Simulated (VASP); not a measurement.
# Si (P6_3/mmc) in VASP: notebook, part 2 of 2

VASP 6.6.1. The steps go on from the part before.

**3. Relaxation of cell and atoms, PBE+D3(BJ)**

This run uses another cell than the first one, of 20.13 Å³/atom, 1.011 times its volume.

File INCAR:

```
SYSTEM = Si
PREC     = Accurate       ! precision mode
ENCUT    = 600            ! plane-wave cutoff, eV
EDIFF    = 1E-7           ! SCF threshold, eV
ISMEAR   = 0              ! smearing method
SIGMA    = 0.02           ! smearing width, eV
LREAL    = .False.        ! projectors in reciprocal space
LASPH    = .True.         ! aspherical terms in the spheres
NELM     = 100            ! most SCF steps
ALGO     = Normal         ! electronic algorithm
ISIF     = 3              ! what is computed and relaxed
LWAVE    = .False.        ! write WAVECAR
LCHARG   = .False.        ! write CHGCAR
GGA      = PE             ! functional
IVDW     = 12             ! dispersion correction
IBRION   = 2              ! ionic algorithm
NSW      = 100            ! ionic steps
EDIFFG   = -0.002         ! ionic threshold
```

File KPOINTS:

```
Automatic mesh
0
Gamma
  12 12 6
  0 0 0
```

File POSCAR:

```
Si
1.0
    3.8313174600      0.0000000000      0.0000000000
   -1.9156587300      3.3180182500      0.0000000000
    0.0000000000      0.0000000000      6.3326220000
Si
4
Direct
    0.3333333300      0.6666666700      0.0630095000
    0.6666666700      0.3333333300      0.5630095000
    0.3333333300      0.6666666700      0.4369905000
    0.6666666700      0.3333333300      0.9369905000
```

Potentials or basis: VASP PAW PBE potentials, release 64 (Si).

Run with:

```bash
$ cat potpaw_PBE.64/Si/POTCAR > POTCAR
$ mpirun -np 1 vasp_std > vasp.out
```

OUTCAR:

```text
SYSTEM = Si
   PREC = Accurate
   ENCUT = 600
   EDIFF = 1E-7
   ISMEAR = 0
   LREAL = .False.
   LASPH = .True.
   NELM = 100
   ISIF = 3
   GGA = PE
   IVDW = 12
   IBRION = 2
   NSW = 100
   EDIFFG = -0.002
 IVDW          = 12

 ion  position               nearest neighbor table
   1  0.333  0.667  0.063-   4 2.35   4 2.35   4 2.35   3 2.37
   2  0.667  0.333  0.563-   3 2.35   3 2.35   3 2.35   4 2.37
   3  0.333  0.667  0.437-   2 2.35   2 2.35   2 2.35   1 2.37
   4  0.667  0.333  0.937-   1 2.35   1 2.35   1 2.35   2 2.37

  LATTYP: Found a hexagonal cell.
 ALAT       =     3.8313174600
 C/A-ratio  =     1.6528575526

  Lattice vectors:

 A1 = (   3.8313174600,   0.0000000000,   0.0000000000)
 A2 = (  -1.9156587300,   3.3180182500,   0.0000000000)
 A3 = (   0.0000000000,   0.0000000000,   6.3326220000)

Analysis of symmetry for initial positions (statically):
=====================================================================
 Subroutine PRICEL returns:
 Original cell was already a primitive cell.

 Routine SETGRP: Setting up the symmetry group for a
 hexagonal supercell.

 Subroutine GETGRP returns: Found 24 space group operations
 (whereof 12 operations were pure point group operations)
 out of a pool of 24 trial point group operations.

The static configuration has the point symmetry D_3d.
 The point group associated with its full space group is D_6h.

Analysis of symmetry for dynamics (positions and initial velocities):
=====================================================================
 Subroutine PRICEL returns:
 Original cell was already a primitive cell.

 Routine SETGRP: Setting up the symmetry group for a
 hexagonal supercell.

 Subroutine GETGRP returns: Found 24 space group operations
 (whereof 12 operations were pure point group operations)
 out of a pool of 24 trial point group operations.

The dynamic configuration has the point symmetry D_3d.
 The point group associated with its full space group is D_6h.

 Subroutine INISYM returns: Found 24 space group operations
 (whereof 12 operations are pure point group operations),
 and found     1 'primitive' translations

----------------------------------------------------------------------------------------

                                     Primitive cell

  volume of cell :      80.5027

  direct lattice vectors                    reciprocal lattice vectors
     3.831317460  0.000000000  0.000000000     0.261006823  0.150692360  0.000000000
    -1.915658730  3.318018250  0.000000000     0.000000000  0.301384720  0.000000000
     0.000000000  0.000000000  6.332622000     0.000000000  0.000000000  0.157912473

  length of vectors
     3.831317460  3.831317460  6.332622000     0.301384720  0.301384720  0.157912473

  position of ions in fractional coordinates (direct lattice)
     0.333333330  0.666666670  0.063009500
     0.666666670  0.333333330  0.563009500
     0.333333330  0.666666670  0.436990500
     0.666666670  0.333333330  0.936990500

  ion indices of the primitive-cell ions
   primitive index   ion index
                 1           1
                 2           2
                 3           3
                 4           4

----------------------------------------------------------------------------------------

 KPOINTS: Automatic mesh

Automatic generation of k-mesh.
 Grid dimensions read from file:
 generate k-points for:   12   12    6

 Generating k-lattice:

  Cartesian coordinates                     Fractional coordinates (reciprocal lattice)
     0.021750569  0.012557697  0.000000000     0.083333333  0.000000000  0.000000000
     0.000000000  0.025115393  0.000000000     0.000000000  0.083333333  0.000000000
     0.000000000  0.000000000  0.026318745     0.000000000  0.000000000  0.166666667

  Length of vectors
     0.025115393  0.025115393  0.026318745

  Shift w.r.t. Gamma in fractional coordinates (k-lattice)
     0.000000000  0.000000000  0.000000000

 Subroutine IBZKPT returns following result:
 ===========================================

 Found     76 irreducible k-points:

 Following reciprocal coordinates:
            Coordinates               Weight
  0.000000  0.000000  0.000000      1.000000
  0.083333  0.000000  0.000000      6.000000
  0.166667 -0.000000  0.000000      6.000000
  0.250000  0.000000  0.000000      6.000000
  0.333333  0.000000  0.000000      6.000000
  0.416667  0.000000  0.000000      6.000000
[... 16 lines left out ...]
  0.250000  0.000000  0.166667     12.000000
  0.333333  0.000000  0.166667     12.000000
 [... further k-points ...]
   k-points           NKPTS =     76   k-points in BZ     NKDIM =     76   number of bands    NBANDS=     12
   number of dos      NEDOS =    301   number of ions     NIONS =      4
   total plane-waves  NPLWV =  55296
   dimension x,y,z NGX =    32 NGY =   32 NGZ =   54
   dimension x,y,z NGXF=    64 NGYF=   64 NGZF=  108
   ions per type =               4
   NGX,Y,Z   is equivalent  to a cutoff of  13.89, 13.89, 14.18 a.u.
   NGXF,Y,Z  is equivalent  to a cutoff of  27.77, 27.77, 28.35 a.u.
 SYSTEM =  Si
   PREC   = accura    normal or accurate (medium, high low for compatibility)
   ISTART =      0    job   : 0-new  1-cont  2-samecut
   ICHARG =      2    charge: 1-file 2-atom 10-const
   ISPIN  =      1    spin polarized calculation?
   LNONCOLLINEAR =      F non collinear calculations
   LSORBIT =      F    spin-orbit coupling
   LASPH  =      T    aspherical Exc in radial PAW
   ENCUT  =  600.0 eV  44.10 Ry    6.64 a.u.   7.65  7.65 12.65*2*pi/ulx,y,z
   NELM   =    100;   NELMIN=  2; NELMDL= -5     # of ELM steps
   EDIFF  = 0.1E-06   stopping-criterion for ELM
   LREAL  =      F    real-space projection
   EDIFFG = -.2E-02   stopping-criterion for IOM
   NSW    =    100    number of steps for IOM
   IBRION =      2    ionic relax: 0-MD 1-quasi-New 2-CG
   NFREE  =      1    steps in history (QN), initial steepest desc. (CG)
   ISIF   =      3    stress and relaxation
   ISYM   =      2    0-nonsym 1-usesym 2-fastsym
   POTIM  = 0.5000    time-step for ionic-motion
   TEBEG  =    0.0;   TEEND  =   0.0 temperature during run
   PSTRESS=    0.0 pullay stress
   NELECT =      16.0000    total number of electrons
   NUPDOWN=      -1.0000    fix difference up-down
   EMIN   =  10.00;   EMAX   =-10.00  energy-range for DOS
   EFERMI =   0.00;   METHOD = LEGACY
   ISMEAR =     0;   SIGMA  =   0.02  broadening in eV -4-tet -1-fermi 0-gaus
   EFERMI_NEDOS =   21; number of points for ismear=-14 and -15
   IALGO  =     38    algorithm
   IMIX   =      4    mixing-type and parameters
     AMIX     =   0.40;   BMIX     =  1.00
     AMIX_MAG =   1.60;   BMIX_MAG =  1.00
  volume/ion in A,a.u.               =      20.13       135.81
  Fermi-wavevector in a.u.,A,eV,Ry     =   0.955384  1.805414 12.418837  0.912759
  Thomas-Fermi vector in A             =   2.084217
   LORBIT       =      0    0 simple, 1 ext, 2 COOP (PROOUT), +10 PAW based schemes
   GGA     = PE    functional components
   LHFCALC =     F    Hartree Fock is set to
   AEXX    =    0.0000 exact exchange contribution
   IVDW    =    12    specifies the selected vdW correction
   LEPSILON=     F    determine dielectric tensor
   LRPA    =     F    only Hartree local field effects (RPA)
 conjugate gradient relaxation of ions
 non-spin polarized calculation
 Gauss-broadening in eV      SIGMA  =   0.02
  energy-cutoff  :      600.00
  volume of cell :       80.50
 maximum number of plane-waves:      2738
 NGX is ok and might be reduce to    32
   NGX = 15   NGY = 15   NGZ = 25

--------------------------------------- Ionic step        1  -------------------------------------------

 number of electron      16.0000000 magnetization

 Free energy of the ion-electron system (eV)
  ---------------------------------------------------
  ext. energy  EPLUGINS =         0.00000000
  ---------------------------------------------------
  free energy    TOTEN  =       -21.65044350 eV

  energy without entropy =      -21.65044350  energy(sigma->0) =      -21.65044350

------------------------ aborting loop because EDIFF is reached ----------------------------------------

 Edisp (eV)   -1.24763

 E8    (eV) :    -0.5167
[... 243 lines left out ...]
--------------------------------------- Ionic step        7  -------------------------------------------

 number of electron      16.0000000 magnetization

 Free energy of the ion-electron system (eV)
  ---------------------------------------------------
  ext. energy  EPLUGINS =         0.00000000
  ---------------------------------------------------
  free energy    TOTEN  =       -21.63878583 eV

  energy without entropy =      -21.63878583  energy(sigma->0) =      -21.63878583

 E-fermi :   6.2987     XC(G=0):  -9.4316

 val. band max:        6.1585716987   @ k =   0.0000   0.0000   0.0000
 cond. band min:       6.5534784066   @ k =   0.5000   0.0000   0.0000
 fundamental gap:      0.3949067079
 Fermi energy:         6.2986870286

 k-point     1 :       0.0000    0.0000    0.0000
  band No.  band energies     occupation
      1      -6.1240      2.00000
      2      -3.8146      2.00000
      3      -1.1235      2.00000
      4       4.6262      2.00000
      5       4.6262      2.00000
      6       5.7893      2.00000
      7       6.1586      2.00000
      8       6.1586      2.00000
      9       7.2329      0.00000
     10       8.1566      0.00000
     11       8.1566      0.00000
     12       8.5044      0.00000
[... 331 lines left out ...]
 k-point    24 :       0.3333    0.0000    0.1667
  band No.  band energies     occupation
      1      -4.7829      2.00000
      2      -2.9042      2.00000
      3      -0.8957      2.00000
      4       1.4056      2.00000
      5       1.5108      2.00000
      6       3.4218      2.00000
      7       4.2850      2.00000
      8       4.7947      2.00000
      9       6.8736      0.00000
     10       8.1494      0.00000
     11       8.7312      0.00000
     12       9.7002      0.00000

 [... further k-points ...]

------------------------ aborting loop because EDIFF is reached ----------------------------------------

 Edisp (eV)   -1.26256

 E8    (eV) :    -0.5230
[... 27 lines left out ...]
  FREE ENERGIE OF THE ION-ELECTRON SYSTEM (eV)
  ---------------------------------------------------
  free  energy   TOTEN  =       -22.9013493770 eV

  energy  without entropy=      -22.9013493770  energy(sigma->0) =      -22.90134938

 reached required accuracy - stopping structural energy minimisation
```

Run time: 2.9 min. Hardware: 1 thread of Intel Xeon Platinum 8488C (Sapphire Rapids), shared host; peak memory 0.27 GiB.

What came out:

```
Free energy                            : -22.9013 eV
Relaxed volume                         : 19.88 Å³/atom
Relaxed cell                           : a = 3.815 Å, b = 3.815 Å, c = 6.311 Å, α = 90.00°, β = 90.00°, γ = 120.00°
Space group after relaxing (to 0.05 Å) : P6_3/mmc (No. 194)
Energy gained by relaxing              : 0.8 meV/atom
Ionic steps                            : 7
Pressure after relaxing                : 0.0 GPa
Band gap on the k mesh                 : 0.39 eV, indirect (least direct gap 1.07 eV)
Dispersion energy per atom             : -0.316 eV
```

Step by step:
| step | energy change (eV) | largest force (eV/Å) | pressure (GPa) | volume (Å³) |
| --- | --- | --- | --- | --- |
| 1 | 0.0000 | 0.0023 | -1.07 | 80.50 |
| 2 | -0.0020 | 0.0175 | 0.71 | 78.95 |
| 3 | -0.0033 | 0.0097 | 0.01 | 79.54 |
| 4 | -0.0033 | 0.0095 | -0.01 | 79.56 |
| 5 | -0.0033 | 0.0004 | -0.01 | 79.56 |
| 6 | -0.0033 | 0.0016 | -0.01 | 79.56 |
| 7 | -0.0033 | 0.0006 | 0.01 | 79.54 |

Final structure:
```
Si
1.0
     3.81474    0.00000    0.00000
    -1.90737    3.30366    0.00000
     0.00000    0.00000    6.31122
Si
4
Direct
  0.33333 0.66667 0.06309
  0.66667 0.33333 0.56309
  0.33333 0.66667 0.43691
  0.66667 0.33333 0.93691
```

A k mesh can miss the band edges.

**4. Single point, PBE+D3(BJ)**

This run uses another cell than the first one, of 20.13 Å³/atom, 1.011 times its volume.

File INCAR:

```
PREC = Accurate ; ENCUT = 520
EDIFF = 1E-7 ; ISMEAR = 0
SIGMA = 0.1 ; LREAL = F
LASPH = T ; NELM = 100
ALGO = Normal ; ISIF = 2
LWAVE = F ; LCHARG = F
GGA = PE ; IVDW = 12
NBANDS = 16
```

File KPOINTS:

```
regular mesh
0
Gamma
  6 6 4
```

POSCAR is that of step 3.

Run with:

```bash
$ cat potpaw_PBE.64/Si/POTCAR > POTCAR
$ mpirun -np 1 vasp_std > vasp.out
```

Run time: 18 s. Hardware: 1 thread of Intel Xeon Platinum 8488C (Sapphire Rapids), shared host; peak memory 0.19 GiB.

Results (log left out):

| Item | Value |
| --- | --- |
| Free energy | -22.8721 eV |
| Pressure | -1.0 GPa |
| Largest force | 0.012 eV/Å |
| Band gap on the k mesh | 0.42 eV, indirect (least direct gap 1.03 eV) |
| Dispersion energy per atom | -0.312 eV |

Forces in eV/Å, atoms in the order of the input:
```
Si   0.000  0.000 -0.012
Si   0.000  0.000 -0.012
Si   0.000  0.000  0.012
Si   0.000  0.000  0.012
```

Stress tensor (GPa, compression positive):
```
-0.97  0.00  0.00
 0.00 -0.97  0.00
 0.00  0.00 -1.12
```

Levels at points of the mesh, in eV from the valence-band top:
```csv
k point,band 4,band 5,band 6,band 7,band 8,band 9,band 10,band 11,band 12,band 13
"(0.00, 0.00, 0.00)",-1.52,-1.52,-0.35,0.00,0.00,1.03,2.00,2.00,2.34,3.51
"(0.50, 0.00, 0.00)",-5.97,-4.66,-3.05,-2.98,-1.44,0.42,2.34,2.99,3.11,4.42
"(0.00, 0.00, 0.50)",-4.23,-0.93,-0.93,-0.93,-0.93,1.81,1.81,2.98,2.98,2.98
"(0.50, 0.00, 0.50)",-7.25,-2.45,-2.45,-2.42,-2.42,0.92,0.92,1.66,1.66,5.62
```

A k mesh can miss the band edges.

**5. The runs side by side**

| task | cell | k mesh | cutoff (eV) | smearing | gap on the mesh (eV) | pressure (GPa) |
| --- | --- | --- | --- | --- | --- | --- |
| single point | P6_3/mmc, 19.9 Å³/atom | 12 × 12 × 6 | 520 | gaussian 0.02 eV | 0.40 | -0.1 |
| relaxation of cell and atoms | relaxed | 12 × 12 × 6 | 600 | gaussian 0.02 eV | 0.39 | 0.0 |
| single point | P6_3/mmc, 20.13 Å³/atom | 6 × 6 × 4 | 520 | gaussian 0.1 eV | 0.42 | -1.0 |

Alike in all rows: level PBE+D3(BJ); potentials or basis VASP PAW PBE potentials, release 64 (Si); no spin polarisation.

Absolute energies hang on the potentials; compare differences alone.
